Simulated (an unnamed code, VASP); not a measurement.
**Cross-check of MoSe2 between VASP and the unnamed code**

Aim: how closely do two programs agree when they are given the same cell, functional and k mesh?

Program: the unnamed code. Level of theory: plane waves, with VASP 6.6.1 beside it; relaxation of cell and atoms at LDA. Results are calculated unless marked as measured.

The database entry behind the starting cell has ideal inner coordinates that were not refined, so it need not match the best structure at ambient conditions.

## (1) The structure

It takes space group P6_3/mmc (No. 194, hexagonal). Conventional cell: a = 3.252 Å, b = 3.252 Å, c = 12.713 Å, α = 90.00°, β = 90.00°, γ = 120.00°. Mo has 6 Se at 2.51 Å nearest. Nearest to Se lie 3 Mo at 2.51 Å. Farther neighbours and most contacts between anions are not listed.

## (2) the unnamed code: relaxation of cell and atoms, LDA

The unnamed code runs on its default PAW (the set named soft_2) files.

The relaxed volume is the usual yardstick between codes: its relative difference is about their pressure difference at one cell divided by the bulk modulus.

File input.yaml:

```yaml
crystal:
  lattice:
    - [3.2515333817, 0.0, 0.0]
    - [-1.6257666908, 2.8159105097, 0.0]
    - [0.0, 0.0, 12.7125444107]
  atoms:
    - { symbol: Mo, position: [0.6666666667, 0.3333333333, 0.75] }
    - { symbol: Mo, position: [0.3333333333, 0.6666666667, 0.25] }
    - { symbol: Se, position: [0.6666666667, 0.3333333333, 0.3807390454] }
    - { symbol: Se, position: [0.3333333333, 0.6666666667, 0.8807390454] }
    - { symbol: Se, position: [0.6666666667, 0.3333333333, 0.1192609546] }
    - { symbol: Se, position: [0.3333333333, 0.6666666667, 0.6192609546] }
hamiltonian:
  xc: lda
  pseudopotentials: { kind: paw }
kpoints:
  mp_grid: { grid: [9, 9, 2] }
scf:
  occupations: { method: gaussian, width: 0.01 }
relax:
  f_tol: 0.01
  max_steps: 60
  cell: { stress_tol: 0.05 }
output:
  forces: true
  stress: true
  write_density: true
  write_potential: true
  elf: true
  volumetric_format: npy
```

Run with:

```sh
$ dft run input.yaml --threads 4 --pin off --max-ram 9216MiB --backend cpu --events-out ev --progress --plain --runs-dir out
```

Numbers of over 12 decimals in the logs are rounded to 6 here.

The program printed:

```text
Engine: dft, aarch64-unknown-linux-gnu
Pseudopotentials: kind: paw
Pseudopotential: Mo, paw, valence charge 14, recommended cutoff 420 eV (normal), Mo.paw
Pseudopotential: Se, paw, valence charge 16, recommended cutoff 420 eV (normal), Se.paw
Functional definition: SPW92
  exchange = slater_x
  correlation = pw_c
Crystal: 6 atoms, lattice volume = 116.396 Å³
Basis set: ecut = 420 eV, 2323 PW (Γ)
Bands: 56, of which v1, the nominal top of the filled ones, is band 46 counted from 1 (45 counted from 0)
Symmetry: 24 space group operations
Space group: P63/mmc (ITA 194), of the structure as read, at distance tolerance 4.9e-5 Å
k-points: 24 of 162
Non-local potential: Mo, projectors of the file, l = 0: 3, l = 1: 2, l = 2: 2, l = 3: 1
Non-local potential: Se, projectors of the file, l = 0: 2, l = 1: 2, l = 2: 3, l = 3: 1
PAW form: soft (Blöchl's): semilocal exchange-correlation on the pseudo side does not see the compensation charge
PAW frozen core: Mo, regenerated for the run's functional, and the local potential with it (the file was generated under x = pbe(κ = 0.804, μ = 0.219515), c = pbe(β = 0.066725))
PAW frozen core: Se, regenerated for the run's functional, and the local potential with it (the file was generated under x = pbe(κ = 0.804, μ = 0.219515), c = pbe(β = 0.066725))
PAW one-centre angular grid: Mo, 590 points (default); XC on 64 Gauss nodes
PAW one-centre angular grid: Se, 590 points (default); XC on 64 Gauss nodes
Initial density: superposition of atomic densities (neutral atoms: chi_scale 0, normalization atom), corrected by the library's trained network
Initial wavefunctions: pseudopotential atomic-orbital guess
Functional: x = slater, c = lda
SCF iter   1: F=—  HF=-31223.125885 eV  |F-HF|=—  |Δ(HF+E_count)|=         —  Δρ=7.87e-3  dr2=5.28e-2  ethr=1.77e-3  ⟨swp⟩=6.3  Hψ=4696  notcnv=0  defer=2
preconditioner: auto → Resta (q_TF=auto, 2.623 Å⁻¹)  ε∞=6.5  [insulator: Δε(μ)=0.822 eV  Ē_g=8.775 eV  σ=0.010 eV  W_gap=1.00  n_scr=40 (ndim 8)  ℏωp=20.7 eV  f_vac=0.032  D(μ)=0.00/eV (n_scr^D=0)  ε∞_Penn≈6.5]
SCF iter   2: F=—  HF=-31223.123548 eV  |F-HF|=—  |Δ(HF+E_count)|=   2.34e-3  Δρ=3.94e-3  dr2=1.01e-2  ethr=5.74e-5  ⟨swp⟩=2.0  Hψ=2057  notcnv=0  defer=50
SCF iter   3: F=—  HF=-31223.123238 eV  |F-HF|=—  |Δ(HF+E_count)|=   3.10e-4  Δρ=2.18e-3  dr2=2.50e-3  ethr=1.10e-5  ⟨swp⟩=2.5  Hψ=1878  notcnv=0  defer=50
SCF iter   4: F=—  HF=-31223.123307 eV  |F-HF|=—  |Δ(HF+E_count)|=   6.97e-5  Δρ=2.81e-4  dr2=5.53e-5  ethr=2.72e-6  ⟨swp⟩=2.0  Hψ=1876  notcnv=0  defer=50
SCF iter   5: F=—  HF=-31223.123306 eV  |F-HF|=—  |Δ(HF+E_count)|=   7.88e-7  Δρ=1.07e-4  dr2=1.46e-5  ethr=6.01e-8  ⟨swp⟩=2.0  Hψ=2056  notcnv=0  defer=50
SCF iter   6: F=—  HF=-31223.123306 eV  |F-HF|=—  |Δ(HF+E_count)|=   3.70e-7  Δρ=1.95e-5  dr2=7.67e-7  ethr=1.58e-8  ⟨swp⟩=3.0  Hψ=2511  notcnv=0  defer=50
SCF iter   7: F=-31223.123306 eV  HF=-31223.123306 eV  |F-HF|=8.53e-9  |Δ(HF+E_count)|=   9.51e-8  Δρ=5.28e-6  dr2=6.13e-8  ethr=1.09e-10  ⟨swp⟩=8.0  Hψ=8172  notcnv=0
SCF 1 converged in 7 iterations: F = -31223.123306 eV  dr2 = 6.13e-8
  greatest PAW one-centre occupation: 1.000 electrons in one spin orbital (limit 2), on the Se atom at site 4 (counted from 0), in its partial waves of l = 2
relax step   1: F+E_penalty+E_count = -31223.12330614 eV  Δ(F+E_penalty+E_count) = +0.000e0 eV  max|allowed force component| = 1.058e-1 eV/Å  Δτ_max = 0.0000 Å  P = -0.627 GPa  Ω = 116.396 Å³  (7 SCF iters, dr2 threshold 1.00e-7 eV, accepted)
[...]
relax step   2: F+E_penalty+E_count = -31223.12317619 eV  Δ(F+E_penalty+E_count) = +1.299e-4 eV  max|allowed force component| = 1.136e-1 eV/Å  Δτ_max = 0.0188 Å  P = +0.456 GPa  Ω = 116.768 Å³  energy of the carried Pulay correction = -6.891e-5 eV  (6 SCF iters, dr2 threshold 6.00e-7 eV, rejected (line search))
[...]
relax step   3: F+E_penalty+E_count = -31223.12481268 eV  Δ(F+E_penalty+E_count) = -1.507e-3 eV  max|allowed force component| = 1.963e-3 eV/Å  Δτ_max = 0.0076 Å  P = +0.065 GPa  Ω = 116.313 Å³  energy of the carried Pulay correction = +1.547e-5 eV  (9 SCF iters, accepted)
[...]
relax step   4: F+E_penalty+E_count = -31223.12478843 eV  Δ(F+E_penalty+E_count) = +2.426e-5 eV  max|allowed force component| = 4.537e-3 eV/Å  Δτ_max = 0.0018 Å  P = -0.030 GPa  Ω = 116.522 Å³  energy of the carried Pulay correction = -2.341e-5 eV  (6 SCF iters, dr2 threshold 2.27e-8 eV, accepted)
[...]
relax step   5: F+E_penalty+E_count = -31223.12482295 eV  Δ(F+E_penalty+E_count) = -3.452e-5 eV  max|allowed force component| = 8.863e-6 eV/Å  Δτ_max = 0.0010 Å  P = -0.000 GPa  Ω = 116.430 Å³  energy of the carried Pulay correction = -6.329e-6 eV  (5 SCF iters, dr2 threshold 7.19e-9 eV, accepted)
[...]
relax step   6: F+E_penalty+E_count = -31223.12481369 eV  Δ(F+E_penalty+E_count) = +9.257e-6 eV  max|allowed force component| = 1.207e-5 eV/Å  Δτ_max = 0.0000 Å  P = +0.000 GPa  Ω = 116.430 Å³  stress off target by 3.08e-4 GPa  SCF on the basis re-selected at this cell (its energy is not comparable with the rows above)  (5 SCF iters)
basis re-selected at this cell: Δ(F+E_penalty+E_count) = +9.257e-6 eV, ΔP = +0.000 GPa vs the last step (what re-selecting the basis moved, of the pressure what is left beyond the Pulay correction that the steps carried, after the strain that the cell walked since its last selection, with what the two solves' SCF thresholds leave and, on support functions, any second-order correction that the steps lacked; it is no m [...]
SCF converged after 5 iterations
Free energy (F): -31223.124814 eV
Harris-Foulkes:  -31223.124814 eV  (|F-HF|=2.18e-11)
Internal energy: -31223.124814 eV  (E = F + TS)
E sigma→0 (E₀):  -31223.124814 eV
Fermi energy:    13.262728 eV
--- Per-component energies (eV) ---
  E_band       = -1600.178413
  E_kinetic    = 1367.155145
  E_local      = -11548.540546  (includes V_loc(G=0)·N_el)
  E_nonlocal   = -2059.152983
  E_hartree    = 5469.758860
  E_xc         = -783.644737
  E_vxc        = -857.028990  (∫ρ·V_xc dr)
  E_paw        = -13487.477516  (= ΣΔE_a)
  E_vpaw       = 557.874028  (= ΣTr[D̂ρ^β])
  E_aug_tail   = -0.002414  (compensation charges beyond the density's cutoff)
  E_ewald      = -10191.035704
  E_core_change = 9.815082  (= ΣΔE_core)
  E_smearing   = -0.000000  (= −TS)
  E_closure    = -0.000000  (closes the sum)
  Σ components = -31223.124814   (vs F -31223.124814, Δ=0.00e0)
--- Forces (eV/Å), atoms counted from 1 ---
  atom   1  Mo     0.00000000     0.00000000     0.00000000
  atom   2  Mo    -0.00000000     0.00000000    -0.00000000
  atom   3  Se     0.00000000    -0.00000000    -0.00001207
  atom   4  Se    -0.00000000     0.00000000    -0.00001207
  atom   5  Se     0.00000000    -0.00000000     0.00001207
  atom   6  Se    -0.00000000     0.00000000     0.00001207
  max |Σ_I F_I| component: 3.47e-18 eV/Å
--- Stress (GPa, compression-positive) ---
        0.000308      -0.000000      -0.000000
       -0.000000       0.000308      -0.000000
       -0.000000      -0.000000      -0.000145
  P = ⅓ Tr σ = 0.0002 GPa (0.002 kbar)
--- Band table (eV; the first three rows and the last of 24) ---
  k-point 0: bands = [... 42 lower, 11.3207, 11.5795, 12.0955, 12.8419, 15.3988, 15.3988, 15.4774, 15.4774, ... 6 higher]
  k-point 1: bands = [... 42 lower, 11.2936, 11.2936, 12.6586, 12.6586, 15.4177, 15.4177, 15.4177, 15.4177, ... 6 higher]
  k-point 2: bands = [... 42 lower, 11.2901, 11.6269, 12.2734, 12.5342, 14.9818, 15.0220, 15.1211, 15.2323, ... 6 higher]
  k-point 23: bands = [... 42 lower, 10.1898, 10.1898, 12.3731, 12.3731, 14.0416, 14.0416, 14.9025, 14.9025, ... 6 higher]
--- Relaxed structure (5 steps of the walk, 4 accepted, 1 SCFs on fresh bases) ---
  F+E_penalty+E_count = -31223.12481369 eV   max|allowed force component| = 1.207e-5 eV/Å   (the final SCF, on the basis selected at the relaxed cell)
  cell:  # Å, volume = 116.4304 Å³
    - [3.248212, -2.883801995019796e-11, 0.0]
    - [-1.624106, 2.813034, 0.0]
    - [0.0, 0.0, 12.742279]
  atoms:
    - { symbol: Mo, position: [0.666667, 0.333333, 0.75] }
    - { symbol: Mo, position: [0.333333, 0.666667, 0.25] }
    - { symbol: Se, position: [0.666667, 0.333333, 0.380074] }
    - { symbol: Se, position: [0.333333, 0.666667, 0.880074] }
    - { symbol: Se, position: [0.666667, 0.333333, 0.119926] }
    - { symbol: Se, position: [0.333333, 0.666667, 0.619926] }
```

The job ended after 14 s (4 threads of Arm Neoverse V1, shared host; peak memory 0.53 GiB).

## (3) VASP: relaxation of cell and atoms, LDA

The same cell, functional (in two slightly different forms), mesh and smearing now go to VASP, with its own data sets and cutoff.

Lines of VASP's logs that name or quote its potential files are left out.

File INCAR:

```
SYSTEM = MoSe2
PREC = Accurate
ENCUT = 400
EDIFF = 1E-08
NELM = 100
ISMEAR = 0
SIGMA = 0.01
LREAL = .FALSE.
ALGO = Normal
GGA = CA
NBANDS = 32
LASPH = .TRUE.
LWAVE = .FALSE.
LCHARG = .FALSE.
KPAR = 2
IBRION = 2
NSW = 60
ISIF = 3
EDIFFG = -0.001
```

File POSCAR:

```
MoSe2
1.0
    3.2515333817      0.0000000000      0.0000000000
   -1.6257666908      2.8159105097      0.0000000000
    0.0000000000      0.0000000000     12.7125444107
Mo Se
2 4
Direct
    0.6666666667      0.3333333333      0.7500000000
    0.3333333333      0.6666666667      0.2500000000
    0.6666666667      0.3333333333      0.3807390454
    0.3333333333      0.6666666667      0.8807390454
    0.6666666667      0.3333333333      0.1192609546
    0.3333333333      0.6666666667      0.6192609546
```

File KPOINTS:

```
Automatic mesh
0
Gamma
9 9 2
0 0 0
```

PAW data sets: Mo_sv and Se (PBE family, release 64).

Run with:

```sh
$ mpirun -np 2 vasp_std
```

The program printed:

```text
[banner, memory and clock lines left out]
running    2 mpi-ranks, on    1 nodes
 distrk:  each k-point on    1 cores,    2 groups
 distr:  one band on    1 cores,    1 groups

 POSCAR found type information on POSCAR MoSe
 POSCAR found :  2 types and       6 ions
|                                                                             |
|               ----> ADVICE to this user running VASP <----                  |
|                                                                             |
|     You enforced a specific xc type in the INCAR file but a different       |
|     [... a line on the potential file left out ...]
|     I HOPE YOU KNOW WHAT YOU ARE DOING!                                     |
|                                                                             |

 LDA part: xc-table for (Slater(with rela. corr.)+CA(PZ))
 , standard interpolation
 POSCAR, INCAR and KPOINTS ok, starting setup
 FFT: planning ... GRIDC
 FFT: planning ... GRID_SOFT
 FFT: planning ... GRID
 WAVECAR not read
 entering main loop
       N       E                     dE             d eps       ncg     rms          rms(c)
DAV:   1     0.363507861109E+03    0.36351E+03   -0.25818E+04  1784   0.124E+03
DAV:   2    -0.286567048900E+02   -0.39216E+03   -0.38209E+03  1952   0.337E+02
DAV:   3    -0.473462681923E+02   -0.18690E+02   -0.18516E+02  1936   0.648E+01
DAV:   4    -0.476926833046E+02   -0.34642E+00   -0.34529E+00  1864   0.851E+00
DAV:   5    -0.476986135070E+02   -0.59302E-02   -0.59262E-02  1960   0.101E+00    0.287E+01
DAV:   6    -0.461922782419E+02    0.15063E+01   -0.14405E+01  1680   0.205E+01    0.765E+00
DAV:   7    -0.458408677568E+02    0.35141E+00   -0.92717E+00  1688   0.143E+01    0.730E+00
DAV:   8    -0.454323565121E+02    0.40851E+00   -0.14928E+00  1824   0.643E+00    0.190E+00
DAV:   9    -0.454333692328E+02   -0.10127E-02   -0.14434E-01  1960   0.177E+00    0.104E+00
DAV:  10    -0.454282547083E+02    0.51145E-02   -0.28484E-02  1880   0.100E+00    0.119E-01
DAV:  11    -0.454283454110E+02   -0.90703E-04   -0.98554E-04  1880   0.160E-01    0.613E-02
DAV:  12    -0.454283009268E+02    0.44484E-04   -0.18445E-04  1904   0.751E-02    0.181E-02
DAV:  13    -0.454283006791E+02    0.24777E-06   -0.32483E-05  1872   0.296E-02    0.144E-02
DAV:  14    -0.454282999407E+02    0.73835E-06   -0.43944E-06  1840   0.117E-02    0.242E-03
DAV:  15    -0.454282999826E+02   -0.41887E-07   -0.50550E-07  2112   0.309E-03    0.253E-03
DAV:  16    -0.454282999556E+02    0.26948E-07   -0.11615E-07  1840   0.185E-03    0.771E-04
DAV:  17    -0.454282999562E+02   -0.59026E-09   -0.58470E-09  1184   0.407E-04
   1 F= -.45428300E+02 E0= -.45428300E+02  d E =-.454283E+02
[... from here on, the cycles between the ionic steps are left out ...]
   2 F= -.45428295E+02 E0= -.45428295E+02  d E =0.500245E-05
   3 F= -.45428305E+02 E0= -.45428305E+02  d E =-.516863E-05
   4 F= -.45428310E+02 E0= -.45428310E+02  d E =-.477047E-05
   5 F= -.45428313E+02 E0= -.45428313E+02  d E =-.741054E-05
   6 F= -.45428316E+02 E0= -.45428316E+02  d E =-.338273E-05
   7 F= -.45428321E+02 E0= -.45428321E+02  d E =-.857743E-05
   8 F= -.45428321E+02 E0= -.45428321E+02  d E =-.872492E-05
   9 F= -.45428320E+02 E0= -.45428320E+02  d E =0.100712E-05
 trial-energy change:    0.000001  1 .order    0.000001   -0.000004    0.000005
 step:   0.3451(harm=  0.3648)  dis= 0.00009  next Energy=   -45.428322 (dE=-0.706E-06)
 bond charge predicted
       N       E                     dE             d eps       ncg     rms          rms(c)
DAV:   1    -0.454283274055E+02   -0.71500E-05   -0.33887E-04  1536   0.120E-01    0.297E-02
DAV:   2    -0.454283233172E+02    0.40883E-05   -0.23431E-05  1672   0.302E-02    0.643E-03
DAV:   3    -0.454283223226E+02    0.99459E-06   -0.57813E-06  1800   0.106E-02    0.480E-03
DAV:   4    -0.454283220108E+02    0.31186E-06   -0.16611E-06  1776   0.732E-03    0.118E-03
DAV:   5    -0.454283219992E+02    0.11559E-07   -0.98992E-08  1672   0.174E-03    0.133E-03
DAV:   6    -0.454283219979E+02    0.12669E-08   -0.23880E-08  1072   0.918E-04
  10 F= -.45428322E+02 E0= -.45428322E+02  d E =-.737611E-06
 curvature:  -0.43 expect dE=-0.216E-07 dE for cont linesearch -0.657E-08
 trial: gam= 0.00000 g(F)=  0.225E-07 g(S)=  0.271E-07 ort =-0.386E-06 (trialstep = 0.788E+00)
 search vector abs. value=  0.497E-07
 reached required accuracy - stopping structural energy minimisation
```

[end of part 1 of 2]

[Lines on the potential files, build, host, timing and source positions are cut from VASP's logs without a mark.]

[Logs are printed without paths, hosts, clocks, repeated set-up lines and the standing remarks that a program may print on its own settings, such as how far it seeks lower states.]

[Hosts, paths, dates, database ids (printed as entryN), source tags and the programs' standing remarks are cut or masked in the printed files.]
